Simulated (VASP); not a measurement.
# Tc3Mo (Pm-3m) in VASP: notebook

Tc3Mo is run at these levels: r2SCAN+D3(BJ); tasks: single point.

Program: VASP 6.6.1. These are calculated values, not measurements. Logs are shortened: lines on timing, memory, paths and dates and some standing lists are left out, and cuts for length are marked.

## Step 1: The cell of the first run

It takes space group Pm-3m (No. 221, cubic). Conventional cell: a = 3.874 Å, b = 3.874 Å, c = 3.874 Å, α = 90.00°, β = 90.00°, γ = 90.00°. Tc (site symmetry 4/mmm) has 8 Tc at 2.74 Å and 4 Mo at 2.74 Å within 3.6 Å. Mo (site symmetry m-3m) has 12 Tc at 2.74 Å within 3.6 Å.

## Step 2: Single point, r2SCAN+D3(BJ)

POSCAR reads:

```
Tc3Mo
1.0
    3.8737030694      0.0000000000      0.0000000000
    0.0000000000      3.8737030694      0.0000000000
    0.0000000000      0.0000000000      3.8737030694
Tc Mo
3 1
Direct
    0.0000000000      0.5000000000      0.5000000000
    0.5000000000      0.0000000000      0.5000000000
    0.5000000000      0.5000000000      0.0000000000
    0.0000000000      0.0000000000      0.0000000000
```

INCAR.step1 reads:

```
PREC = Accurate ; ENCUT = 520
ISMEAR = 0 ; SIGMA = 0.1
LREAL = False ; LASPH = True
NELM = 60 ; NBANDS = 34
GGA = PE ; ALGO = Normal
EDIFF = 1E-4 ; LWAVE = True
LCHARG = False
```

INCAR.step2 reads:

```
PREC = Accurate ; ENCUT = 520
EDIFF = 1E-7 ; ISMEAR = 0
SIGMA = 0.1 ; LREAL = False
LASPH = True ; NELM = 60
ALGO = Normal ; ISIF = 2
LWAVE = False ; LCHARG = False
METAGGA = R2SCAN ; LMIXTAU = True
IVDW = 12 ; VDW_S6 = 1.0
VDW_S8 = 0.78981345 ; VDW_A1 = 0.49484001
VDW_A2 = 5.73083694 ; NBANDS = 34
ISTART = 1
```

KPOINTS reads:

```
regular mesh
0
Gamma
  5 5 5
```

Potentials or basis: VASP PAW PBE potentials, release 64 (Tc_pv, Mo_sv).

The run is started by

```
$ cat potpaw_PBE.64/Tc_pv/POTCAR potpaw_PBE.64/Mo_sv/POTCAR > POTCAR
$ cp INCAR.step1 INCAR
$ mpirun -np 1 vasp_std > vasp.out
$ cp INCAR.step2 INCAR
$ mpirun -np 1 vasp_std > vasp.out
```

OUTCAR:

```text
PREC = Accurate
   ENCUT = 520
   EDIFF = 1E-7
   ISMEAR = 0
   LREAL = False
   LASPH = True
   NELM = 60
   ISIF = 2
   METAGGA = R2SCAN
   IVDW = 12
   ISTART = 1
 IVDW          = 12

 ion  position               nearest neighbor table
   1  0.000  0.500  0.500-   2 2.74   3 2.74   4 2.74   3 2.74   4 2.74   2 2.74   4 2.74   4 2.74
                             2 2.74   3 2.74   3 2.74   2 2.74
   2  0.500  0.000  0.500-   1 2.74   3 2.74   4 2.74   3 2.74   4 2.74   1 2.74   3 2.74   3 2.74
                             1 2.74   4 2.74   4 2.74   1 2.74
   3  0.500  0.500  0.000-   1 2.74   2 2.74   4 2.74   1 2.74   2 2.74   2 2.74   4 2.74   2 2.74
                             1 2.74   4 2.74   1 2.74   4 2.74
   4  0.000  0.000  0.000-   1 2.74   2 2.74   3 2.74   1 2.74   2 2.74   1 2.74   3 2.74   1 2.74
                             2 2.74   3 2.74   2 2.74   3 2.74

  LATTYP: Found a simple cubic cell.
 ALAT       =     3.8737030694

  Lattice vectors:

 A1 = (   3.8737030694,   0.0000000000,   0.0000000000)
 A2 = (   0.0000000000,   3.8737030694,   0.0000000000)
 A3 = (   0.0000000000,   0.0000000000,   3.8737030694)

Analysis of symmetry for initial positions (statically):
=====================================================================
 Subroutine PRICEL returns:
 Original cell was already a primitive cell.

 Routine SETGRP: Setting up the symmetry group for a
 simple cubic supercell.

 Subroutine GETGRP returns: Found 48 space group operations
 (whereof 48 operations were pure point group operations)
 out of a pool of 48 trial point group operations.

The static configuration has the point symmetry O_h .

Analysis of symmetry for dynamics (positions and initial velocities):
=====================================================================
 Subroutine PRICEL returns:
 Original cell was already a primitive cell.

 Routine SETGRP: Setting up the symmetry group for a
 simple cubic supercell.

 Subroutine GETGRP returns: Found 48 space group operations
 (whereof 48 operations were pure point group operations)
 out of a pool of 48 trial point group operations.

The dynamic configuration has the point symmetry O_h .

 Subroutine INISYM returns: Found 48 space group operations
 (whereof 48 operations are pure point group operations),
 and found     1 'primitive' translations

----------------------------------------------------------------------------------------

                                     Primitive cell

  volume of cell :      58.1271

  direct lattice vectors                    reciprocal lattice vectors
     3.873703069  0.000000000  0.000000000     0.258150917  0.000000000  0.000000000
     0.000000000  3.873703069  0.000000000     0.000000000  0.258150917  0.000000000
     0.000000000  0.000000000  3.873703069     0.000000000  0.000000000  0.258150917

  length of vectors
     3.873703069  3.873703069  3.873703069     0.258150917  0.258150917  0.258150917

  position of ions in fractional coordinates (direct lattice)
     0.000000000  0.500000000  0.500000000
     0.500000000  0.000000000  0.500000000
     0.500000000  0.500000000  0.000000000
     0.000000000  0.000000000  0.000000000

  ion indices of the primitive-cell ions
   primitive index   ion index
                 1           1
                 2           2
                 3           3
                 4           4

----------------------------------------------------------------------------------------

 KPOINTS: regular mesh

Automatic generation of k-mesh.
 Grid dimensions read from file:
 generate k-points for:    5    5    5

 Generating k-lattice:

  Cartesian coordinates                     Fractional coordinates (reciprocal lattice)
     0.051630183  0.000000000  0.000000000     0.200000000  0.000000000  0.000000000
     0.000000000  0.051630183  0.000000000     0.000000000  0.200000000  0.000000000
     0.000000000  0.000000000  0.051630183     0.000000000  0.000000000  0.200000000

  Length of vectors
     0.051630183  0.051630183  0.051630183

  Shift w.r.t. Gamma in fractional coordinates (k-lattice)
     0.000000000  0.000000000  0.000000000

 Subroutine IBZKPT returns following result:
 ===========================================

 Found     10 irreducible k-points:

 Following reciprocal coordinates:
            Coordinates               Weight
  0.000000  0.000000  0.000000      1.000000
  0.200000  0.000000  0.000000      6.000000
  0.400000  0.000000  0.000000      6.000000
  0.200000  0.200000  0.000000     12.000000
  0.400000  0.200000  0.000000     24.000000
  0.400000  0.400000  0.000000     12.000000
  0.200000  0.200000  0.200000      8.000000
  0.400000  0.200000  0.200000     24.000000
  0.400000  0.400000  0.200000     24.000000
  0.400000  0.400000  0.400000      8.000000
   k-points           NKPTS =     10   k-points in BZ     NKDIM =     10   number of bands    NBANDS=     34
   number of dos      NEDOS =    301   number of ions     NIONS =      4
   total plane-waves  NPLWV =  27000
   dimension x,y,z NGX =    30 NGY =   30 NGZ =   30
   dimension x,y,z NGXF=    60 NGYF=   60 NGZF=   60
   ions per type =               3   1
   NGX,Y,Z   is equivalent  to a cutoff of  12.87, 12.87, 12.87 a.u.
   NGXF,Y,Z  is equivalent  to a cutoff of  25.75, 25.75, 25.75 a.u.
 SYSTEM =  unknown system
   PREC   = accura    normal or accurate (medium, high low for compatibility)
   ISTART =      1    job   : 0-new  1-cont  2-samecut
   ICHARG =      0    charge: 1-file 2-atom 10-const
   ISPIN  =      1    spin polarized calculation?
   LNONCOLLINEAR =      F non collinear calculations
   LSORBIT =      F    spin-orbit coupling
   LASPH  =      T    aspherical Exc in radial PAW
   ENCUT  =  520.0 eV  38.22 Ry    6.18 a.u.   7.20  7.20  7.20*2*pi/ulx,y,z
   NELM   =     60;   NELMIN=  2; NELMDL=  0     # of ELM steps
   EDIFF  = 0.1E-06   stopping-criterion for ELM
   LREAL  =      F    real-space projection
   EDIFFG = 0.1E-05   stopping-criterion for IOM
   NSW    =      0    number of steps for IOM
   IBRION =     -1    ionic relax: 0-MD 1-quasi-New 2-CG
   NFREE  =      0    steps in history (QN), initial steepest desc. (CG)
   ISIF   =      2    stress and relaxation
   ISYM   =      2    0-nonsym 1-usesym 2-fastsym
   POTIM  = 0.5000    time-step for ionic-motion
   TEBEG  =    0.0;   TEEND  =   0.0 temperature during run
   PSTRESS=    0.0 pullay stress
   NELECT =      53.0000    total number of electrons
   NUPDOWN=      -1.0000    fix difference up-down
   EMIN   =  10.00;   EMAX   =-10.00  energy-range for DOS
   EFERMI =   0.00;   METHOD = LEGACY
   ISMEAR =     0;   SIGMA  =   0.10  broadening in eV -4-tet -1-fermi 0-gaus
   EFERMI_NEDOS =   21; number of points for ismear=-14 and -15
   IALGO  =     38    algorithm
   IMIX   =      4    mixing-type and parameters
     AMIX     =   0.40;   BMIX     =  1.00
     AMIX_MAG =   1.60;   BMIX_MAG =  1.00
  volume/ion in A,a.u.               =      14.53        98.07
  Fermi-wavevector in a.u.,A,eV,Ry     =   1.587476  2.999894 34.287764  2.520080
  Thomas-Fermi vector in A             =   2.686628
   LORBIT       =      0    0 simple, 1 ext, 2 COOP (PROOUT), +10 PAW based schemes
   METAGGA = R2SCAN    functional components
   LHFCALC =     F    Hartree Fock is set to
   AEXX    =    0.0000 exact exchange contribution
   IVDW    =    12    specifies the selected vdW correction
   LEPSILON=     F    determine dielectric tensor
   LRPA    =     F    only Hartree local field effects (RPA)
 non-spin polarized calculation
 Gauss-broadening in eV      SIGMA  =   0.10
  energy-cutoff  :      520.00
  volume of cell :       58.13
 maximum number of plane-waves:      1574
 NGX is ok and might be reduce to    30
   NGX = 15   NGY = 15   NGZ = 15

 number of electron      52.9999988 magnetization

 Free energy of the ion-electron system (eV)
  ---------------------------------------------------
  ext. energy  EPLUGINS =         0.00000000
  ---------------------------------------------------
  free energy    TOTEN  =      -103.38697919 eV

  energy without entropy =     -103.35729569  energy(sigma->0) =     -103.37213744

 E-fermi :  12.7647     XC(G=0): -15.0294

 val. band max:       12.7586731026   @ k =   0.4000   0.0000   0.0000
 cond. band min:      12.7686141301   @ k =   0.4000   0.4000   0.4000
 fundamental gap:      0.0099410276
 Fermi energy:        12.7646683540

 k-point     1 :       0.0000    0.0000    0.0000
  band No.  band energies     occupation
      1     -49.9571      2.00000
      2     -27.8204      2.00000
      3     -27.8204      2.00000
      4     -27.8204      2.00000
      5     -27.2232      2.00000
      6     -27.2232      2.00000
[... 26 lines left out ...]
     33      16.8504      0.00000
     34      16.8504      0.00000

 k-point     2 :       0.2000    0.0000    0.0000
  band No.  band energies     occupation
      1     -49.9573      2.00000
      2     -27.7667      2.00000
      3     -27.7667      2.00000
      4     -27.7349      2.00000
      5     -27.2435      2.00000
      6     -27.2435      2.00000
[... 26 lines left out ...]
     33      16.0290      0.00000
     34      16.3314      0.00000

 k-point     3 :       0.4000    0.0000    0.0000
  band No.  band energies     occupation
      1     -49.9576      2.00000
      2     -27.6497      2.00000
      3     -27.6497      2.00000
      4     -27.5115      2.00000
      5     -27.3145      2.00000
      6     -27.3145      2.00000
[... 26 lines left out ...]
     33      15.4752      0.00000
     34      16.3349      0.00000
[... 186 lines left out ...]
 k-point     9 :       0.4000    0.4000    0.2000
  band No.  band energies     occupation
      1     -49.9563      2.00000
      2     -27.8732      2.00000
      3     -27.6936      2.00000
      4     -27.5882      2.00000
      5     -27.5598      2.00000
      6     -27.2201      2.00000
[... 26 lines left out ...]
     33      15.6636      0.00000
     34      16.2659      0.00000

 k-point    10 :       0.4000    0.4000    0.4000
  band No.  band energies     occupation
      1     -49.9551      2.00000
      2     -28.0180      2.00000
      3     -27.7372      2.00000
      4     -27.7372      2.00000
      5     -27.7252      2.00000
      6     -27.0063      2.00000
[... 26 lines left out ...]
     33      16.3582      0.00000
     34      16.3582      0.00000

------------------------ aborting loop because EDIFF is reached ----------------------------------------

 Edisp (eV)   -1.24387

 E8    (eV) :    -0.4625

  FORCE on cell =-STRESS in cart. coord.  units (eV):
  Direction    XX          YY          ZZ          XY          YZ          ZX
  --------------------------------------------------------------------------------------
  -------------------------------------------------------------------------------------
  Total      -0.32311    -0.32311    -0.32311     0.00000    -0.00000     0.00000
  in kB      -8.90587    -8.90587    -8.90587     0.00000    -0.00000     0.00000
  external pressure =       -8.91 kB  Pullay stress =        0.00 kB

 VOLUME and BASIS-vectors are now :
 -----------------------------------------------------------------------------
  energy-cutoff  :      520.00
  volume of cell :       58.13
      direct lattice vectors                 reciprocal lattice vectors
     3.873703069  0.000000000  0.000000000     0.258150917  0.000000000  0.000000000
     0.000000000  3.873703069  0.000000000     0.000000000  0.258150917  0.000000000
     0.000000000  0.000000000  3.873703069     0.000000000  0.000000000  0.258150917

 POSITION                                       TOTAL-FORCE (eV/Angst)
 -----------------------------------------------------------------------------------
      0.00000      1.93685      1.93685         0.000000      0.000000      0.000000
      1.93685      0.00000      1.93685         0.000000      0.000000      0.000000
      1.93685      1.93685      0.00000         0.000000      0.000000      0.000000
      0.00000      0.00000      0.00000         0.000000      0.000000      0.000000
 -----------------------------------------------------------------------------------
    total drift:                                0.000000      0.000000     -0.000000

  FREE ENERGIE OF THE ION-ELECTRON SYSTEM (eV)
  ---------------------------------------------------
  free  energy   TOTEN  =      -104.6308496057 eV

  energy  without entropy=     -104.6011661025  energy(sigma->0) =     -104.61600785
```

Run time: 1.8 min. Hardware: 1 thread of AMD EPYC 7R13, shared host; peak memory 0.15 GiB.

What came out:

| Quantity | Value |
| --- | --- |
| Free energy | -104.6308 eV |
| Pressure | -0.9 GPa |
| Band gap on the k mesh | zero (an odd number of electrons rules out a gap without spin polarisation) |
| Dispersion energy per atom | -0.311 eV |

Caveat: three body term missing; the PAW data sets were made with another functional, which shifts forces and pressure a little.

## Step 3: Single point, r2SCAN+D3(BJ)

This run uses another cell than the first one, of 14.99 Å³/atom.

POSCAR reads:

```
Tc3Mo
1.0
    3.9143190000      0.0000000000      0.0000000000
    0.0000000000      3.9143190000      0.0000000000
    0.0000000000      0.0000000000      3.9143190000
Tc Mo
3 1
Direct
    0.0000000000      0.5000000000      0.5000000000
    0.5000000000      0.0000000000      0.5000000000
    0.5000000000      0.5000000000      0.0000000000
    0.0000000000      0.0000000000      0.0000000000
```

INCAR.step1 reads:

```
SYSTEM = Tc3Mo
  PREC = Accurate
  ENCUT = 520
  ISMEAR = 0
  SIGMA = 0.1
  LREAL = .FALSE.
  LASPH = .TRUE.
  NELM = 100
  NBANDS = 34
  GGA = PE
  ALGO = Normal
  EDIFF = 1E-4
  LWAVE = .TRUE.
  LCHARG = .FALSE.
```

INCAR.step2 reads:

```
SYSTEM = Tc3Mo
  PREC = Accurate
  ENCUT = 520
  EDIFF = 1E-7
  ISMEAR = 0
  SIGMA = 0.1
  LREAL = .FALSE.
  LASPH = .TRUE.
  NELM = 100
  ALGO = Normal
  ISIF = 2
  LWAVE = .FALSE.
  LCHARG = .FALSE.
  METAGGA = R2SCAN
  LMIXTAU = .TRUE.
  IVDW = 12
  VDW_S6 = 1.0
  VDW_S8 = 0.78981345
  VDW_A1 = 0.49484001
  VDW_A2 = 5.73083694
  NBANDS = 34
  ISTART = 1
```

KPOINTS reads:

```
regular mesh
0
G
  5 5 5
  0 0 0
```

Potentials or basis: VASP PAW PBE potentials, release 64 (Tc_pv, Mo_sv).

The run is started by

```
$ cat potpaw_PBE.64/Tc_pv/POTCAR potpaw_PBE.64/Mo_sv/POTCAR > POTCAR
$ cp INCAR.step1 INCAR
$ mpirun -np 1 vasp_std > vasp.out
$ cp INCAR.step2 INCAR
$ mpirun -np 1 vasp_std > vasp.out
```

Wall time 2.4 min (1 thread of AMD EPYC 7R13, shared host); peak memory 0.15 GiB.

Results (log left out):

```
Free energy                : -104.5716 eV
Pressure                   : -9.6 GPa
Band gap on the k mesh     : zero (an odd number of electrons rules out a gap without spin polarisation)
Dispersion energy per atom : -0.301 eV
```

Levels at points of the mesh, in eV from the Fermi level:
```tsv
k point	band 24	band 25	band 26	band 27	band 28	band 29
(0.00, 0.00, 0.00)	1.16	1.16	2.90	3.41	3.41	3.41
```

Caveat: three body term missing; the cell stands under tension; the PAW data sets were made with another functional, which shifts forces and pressure a little.
